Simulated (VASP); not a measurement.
# NbAu2 (P6/mmm) in VASP: relaxation of the atoms with r2SCAN

Aim: the relaxation of the atoms of NbAu2 with r2SCAN.

All numbers are computed with VASP 6.6.1; they aren't measurements. Logs are shortened: lines on timing, memory, paths and dates and some standing lists are left out, and cuts for length are marked.

### 1 The cell of the first run

The structure is hexagonal, space group P6/mmm (No. 191). Conventional cell: a = 4.630 Å, b = 4.630 Å, c = 2.727 Å, α = 90.00°, β = 90.00°, γ = 120.00°. Within 3.6 Å of Nb (site symmetry 6/mmm) lie 2 Nb at 2.73 Å and 12 Au at 3.00 Å. Within 3.5 Å of Au (site symmetry -6m2) lie 5 Au at 2.67 to 2.73 Å and 6 Nb at 3.00 Å.

### 2 Relaxation of the atoms, r2SCAN

The input, POSCAR:

```
NbAu2
1.0
    4.6297167000      0.0000000000      0.0000000000
   -2.3148583500      4.0094522700      0.0000000000
    0.0000000000      0.0000000000      2.7268279800
Nb Au
1 2
Direct
    0.0000000000      0.0000000000      0.0000000000
    0.3333333300      0.6666666700      0.5000000000
    0.6666666700      0.3333333300      0.5000000000
```

The input, INCAR.step1:

```
SYSTEM = NbAu2
ALGO = Normal ; EDIFF = 1E-4
ENCUT = 520 ; GGA = PE
ISMEAR = -1 ; LASPH = .True.
LCHARG = .False. ; LREAL = .False.
LWAVE = .True. ; NELM = 80
PREC = Accurate ; SIGMA = 0.1
```

The input, INCAR.step2:

```
SYSTEM = NbAu2
ALGO = Normal ; EDIFF = 1E-7
EDIFFG = -0.01 ; ENCUT = 520
IBRION = 2 ; ISIF = 2
ISMEAR = -1 ; ISTART = 1
LASPH = .True. ; LCHARG = .False.
LMIXTAU = .True. ; LREAL = .False.
LWAVE = .False. ; METAGGA = R2SCAN
NELM = 80 ; NSW = 50
PREC = Accurate ; SIGMA = 0.1
```

The input, KPOINTS:

```
k-points
0
Gamma
  8 8 12
  0 0 0
```

Potentials or basis: VASP PAW PBE potentials, release 64 (Nb_sv, Au).

On the command line:

```bash
> cat potpaw_PBE.64/Nb_sv/POTCAR potpaw_PBE.64/Au/POTCAR > POTCAR
> cp INCAR.step1 INCAR
> mpirun -np 1 vasp_std > vasp.out
> cp INCAR.step2 INCAR
> mpirun -np 1 vasp_std > vasp.out
```

OUTCAR:

```text
SYSTEM = NbAu2
   EDIFF = 1E-7
   EDIFFG = -0.01
   ENCUT = 520
   IBRION = 2
   ISIF = 2
   ISMEAR = -1
   ISTART = 1
   LASPH = .True.
   LREAL = .False.
   METAGGA = R2SCAN
   NELM = 80
   NSW = 50
   PREC = Accurate

 ion  position               nearest neighbor table
   1  0.000  0.000  0.000-   2 3.00   3 3.00   2 3.00   3 3.00   2 3.00   2 3.00   3 3.00   3 3.00
                             3 3.00   3 3.00   2 3.00   2 3.00
   2  0.333  0.667  0.500-   3 2.67   3 2.67   3 2.67   1 3.00   1 3.00   1 3.00   1 3.00   1 3.00
                             1 3.00
   3  0.667  0.333  0.500-   2 2.67   2 2.67   2 2.67   1 3.00   1 3.00   1 3.00   1 3.00   1 3.00
                             1 3.00

  LATTYP: Found a hexagonal cell.
 ALAT       =     4.6297167000
 C/A-ratio  =     0.5889837665

  Lattice vectors:

 A1 = (   4.6297167000,   0.0000000000,   0.0000000000)
 A2 = (  -2.3148583500,   4.0094522700,   0.0000000000)
 A3 = (   0.0000000000,   0.0000000000,   2.7268279800)

Analysis of symmetry for initial positions (statically):
=====================================================================
 Subroutine PRICEL returns:
 Original cell was already a primitive cell.

 Routine SETGRP: Setting up the symmetry group for a
 hexagonal supercell.

 Subroutine GETGRP returns: Found 24 space group operations
 (whereof 24 operations were pure point group operations)
 out of a pool of 24 trial point group operations.

The static configuration has the point symmetry D_6h.

Analysis of symmetry for dynamics (positions and initial velocities):
=====================================================================
 Subroutine PRICEL returns:
 Original cell was already a primitive cell.

 Routine SETGRP: Setting up the symmetry group for a
 hexagonal supercell.

 Subroutine GETGRP returns: Found 24 space group operations
 (whereof 24 operations were pure point group operations)
 out of a pool of 24 trial point group operations.

The dynamic configuration has the point symmetry D_6h.

 Subroutine INISYM returns: Found 24 space group operations
 (whereof 24 operations are pure point group operations),
 and found     1 'primitive' translations

----------------------------------------------------------------------------------------

                                     Primitive cell

  volume of cell :      50.6171

  direct lattice vectors                    reciprocal lattice vectors
[... 84 lines left out ...]
   LNONCOLLINEAR =      F non collinear calculations
   LSORBIT =      F    spin-orbit coupling
   LASPH  =      T    aspherical Exc in radial PAW
   ENCUT  =  520.0 eV  38.22 Ry    6.18 a.u.   8.61  8.61  5.07*2*pi/ulx,y,z
   NELM   =     80;   NELMIN=  2; NELMDL=  0     # of ELM steps
   EDIFF  = 0.1E-06   stopping-criterion for ELM
   LREAL  =      F    real-space projection
   EDIFFG = -.1E-01   stopping-criterion for IOM
   NSW    =     50    number of steps for IOM
   IBRION =      2    ionic relax: 0-MD 1-quasi-New 2-CG
   NFREE  =      1    steps in history (QN), initial steepest desc. (CG)
   ISIF   =      2    stress and relaxation
   ISYM   =      2    0-nonsym 1-usesym 2-fastsym
   POTIM  = 0.5000    time-step for ionic-motion
   TEBEG  =    0.0;   TEEND  =   0.0 temperature during run
   PSTRESS=    0.0 pullay stress
   NELECT =      35.0000    total number of electrons
   NUPDOWN=      -1.0000    fix difference up-down
   EMIN   =  10.00;   EMAX   =-10.00  energy-range for DOS
   EFERMI =   0.00;   METHOD = LEGACY
   ISMEAR =    -1;   SIGMA  =   0.10  broadening in eV -4-tet -1-fermi 0-gaus
   EFERMI_NEDOS =   21; number of points for ismear=-14 and -15
   IALGO  =     38    algorithm
   IMIX   =      4    mixing-type and parameters
     AMIX     =   0.40;   BMIX     =  1.00
     AMIX_MAG =   1.60;   BMIX_MAG =  1.00
  volume/ion in A,a.u.               =      16.87       113.86
  Fermi-wavevector in a.u.,A,eV,Ry     =   1.447655  2.735672 28.513802  2.095705
  Thomas-Fermi vector in A             =   2.565585
   LORBIT       =      0    0 simple, 1 ext, 2 COOP (PROOUT), +10 PAW based schemes
   METAGGA = R2SCAN    functional components
   LHFCALC =     F    Hartree Fock is set to
   AEXX    =    0.0000 exact exchange contribution
   IVDW    =     0    specifies the selected vdW correction
   LEPSILON=     F    determine dielectric tensor
   LRPA    =     F    only Hartree local field effects (RPA)
 conjugate gradient relaxation of ions
 non-spin polarized calculation
  energy-cutoff  :      520.00
  volume of cell :       50.62
 maximum number of plane-waves:      1384
 NGX is ok and might be reduce to    36
   NGX = 17   NGY = 17   NGZ = 11

 number of electron      34.9999993 magnetization

 Free energy of the ion-electron system (eV)
  ---------------------------------------------------
  ext. energy  EPLUGINS =         0.00000000
  ---------------------------------------------------
  free energy    TOTEN  =      -126.52122525 eV

  energy without entropy =     -126.48319541  energy(sigma->0) =     -126.50221033

 E-fermi :  11.2194     XC(G=0): -13.9018

 val. band max:       11.1800496217   @ k =   0.1250  -0.0000   0.2500
 cond. band min:      11.2269067957   @ k =   0.1250   0.1250   0.2500
 fundamental gap:      0.0468571740
 Fermi energy:        11.2193601774

 k-point     1 :       0.0000    0.0000    0.0000
  band No.  band energies     occupation
      1     -46.3439      2.00000
      2     -21.7629      2.00000
      3     -21.7629      2.00000
      4     -20.7415      2.00000
      5       0.9747      2.00000
      6       3.4571      2.00000
[... 565 lines left out ...]
     20      12.4000      0.00001
     21      13.4658      0.00000

 [... further k-points ...]
[... 5 lines left out ...]
  --------------------------------------------------------------------------------------
  -------------------------------------------------------------------------------------
  Total        1.3236855      1.3236855      1.3550408      0.0000000     -0.0000000      0.0000000
  in kB       41.8984709     41.8984708     42.8909567      0.0000000     -0.0000000      0.0000000
  external PRESSURE =      42.2292995 kB  Pullay stress =       0.0000000 kB

 VOLUME and BASIS-vectors are now :
 -----------------------------------------------------------------------------
  energy-cutoff  :      520.00
  volume of cell :       50.62
      direct lattice vectors                 reciprocal lattice vectors
     4.629716700  0.000000000  0.000000000     0.215995938  0.124705313  0.000000000
    -2.314858350  4.009452270  0.000000000     0.000000000  0.249410626  0.000000000
     0.000000000  0.000000000  2.726827980     0.000000000  0.000000000  0.366726470

 POSITION                                       TOTAL-FORCE (eV/Angst)
 -----------------------------------------------------------------------------------
      0.00000      0.00000      0.00000        -0.000000      0.000000      0.000000
     -0.00000      2.67297      1.36341        -0.000000      0.000000     -0.000000
      2.31486      1.33648      1.36341         0.000000      0.000000      0.000000
 -----------------------------------------------------------------------------------
    total drift:                               -0.000000      0.000000      0.000000

  FREE ENERGIE OF THE ION-ELECTRON SYSTEM (eV)
  ---------------------------------------------------
  free  energy   TOTEN  =      -126.5212252513 eV

  energy  without entropy=     -126.4831954125  energy(sigma->0) =     -126.50221033

 reached required accuracy - stopping structural energy minimisation
```

OUTCAR.step1:

```text
SYSTEM = NbAu2
   EDIFF = 1E-4
   ENCUT = 520
   GGA = PE
   ISMEAR = -1
   LASPH = .True.
[... 804 lines left out ...]
      0.00000      0.00000      0.00000        -0.000000      0.000000      0.000000
     -0.00000      2.67297      1.36341         0.000000      0.000000      0.000000
      2.31486      1.33648      1.36341        -0.000000      0.000000      0.000000
 -----------------------------------------------------------------------------------
    total drift:                               -0.000000      0.000000      0.000000

  FREE ENERGIE OF THE ION-ELECTRON SYSTEM (eV)
  ---------------------------------------------------
  free  energy   TOTEN  =       -17.0715241435 eV

  energy  without entropy=      -17.0327266233  energy(sigma->0) =      -17.05212538
```

It took 6.7 min on 1 thread of Oxide Virtual Turin-like, shared host; peak memory 0.19 GiB.

Results:

| Property | Result |
| --- | --- |
| Free energy | -126.5212 eV |
| Pressure after relaxing | 4.2 GPa |

Stress tensor (GPa, compression positive):
```
4.19 0.00 0.00
0.00 4.19 0.00
0.00 0.00 4.29
```

Final structure:
```xyz
3
Lattice="4.6297 0.0000 0.0000 -2.3149 4.0095 0.0000 0.0000 0.0000 2.7268" Properties=species:S:1:pos:R:3 pbc="T T T"
Nb    0.0000    0.0000    0.0000
Au    0.0000    2.6730    1.3634
Au    2.3149    1.3365    1.3634
```

Caveat: the relaxation stopped at its first step, so nothing moved; the PAW data sets were made with another functional, which shifts forces and pressure a little; spin-orbit coupling is left out, which moves the levels of the heavy elements.
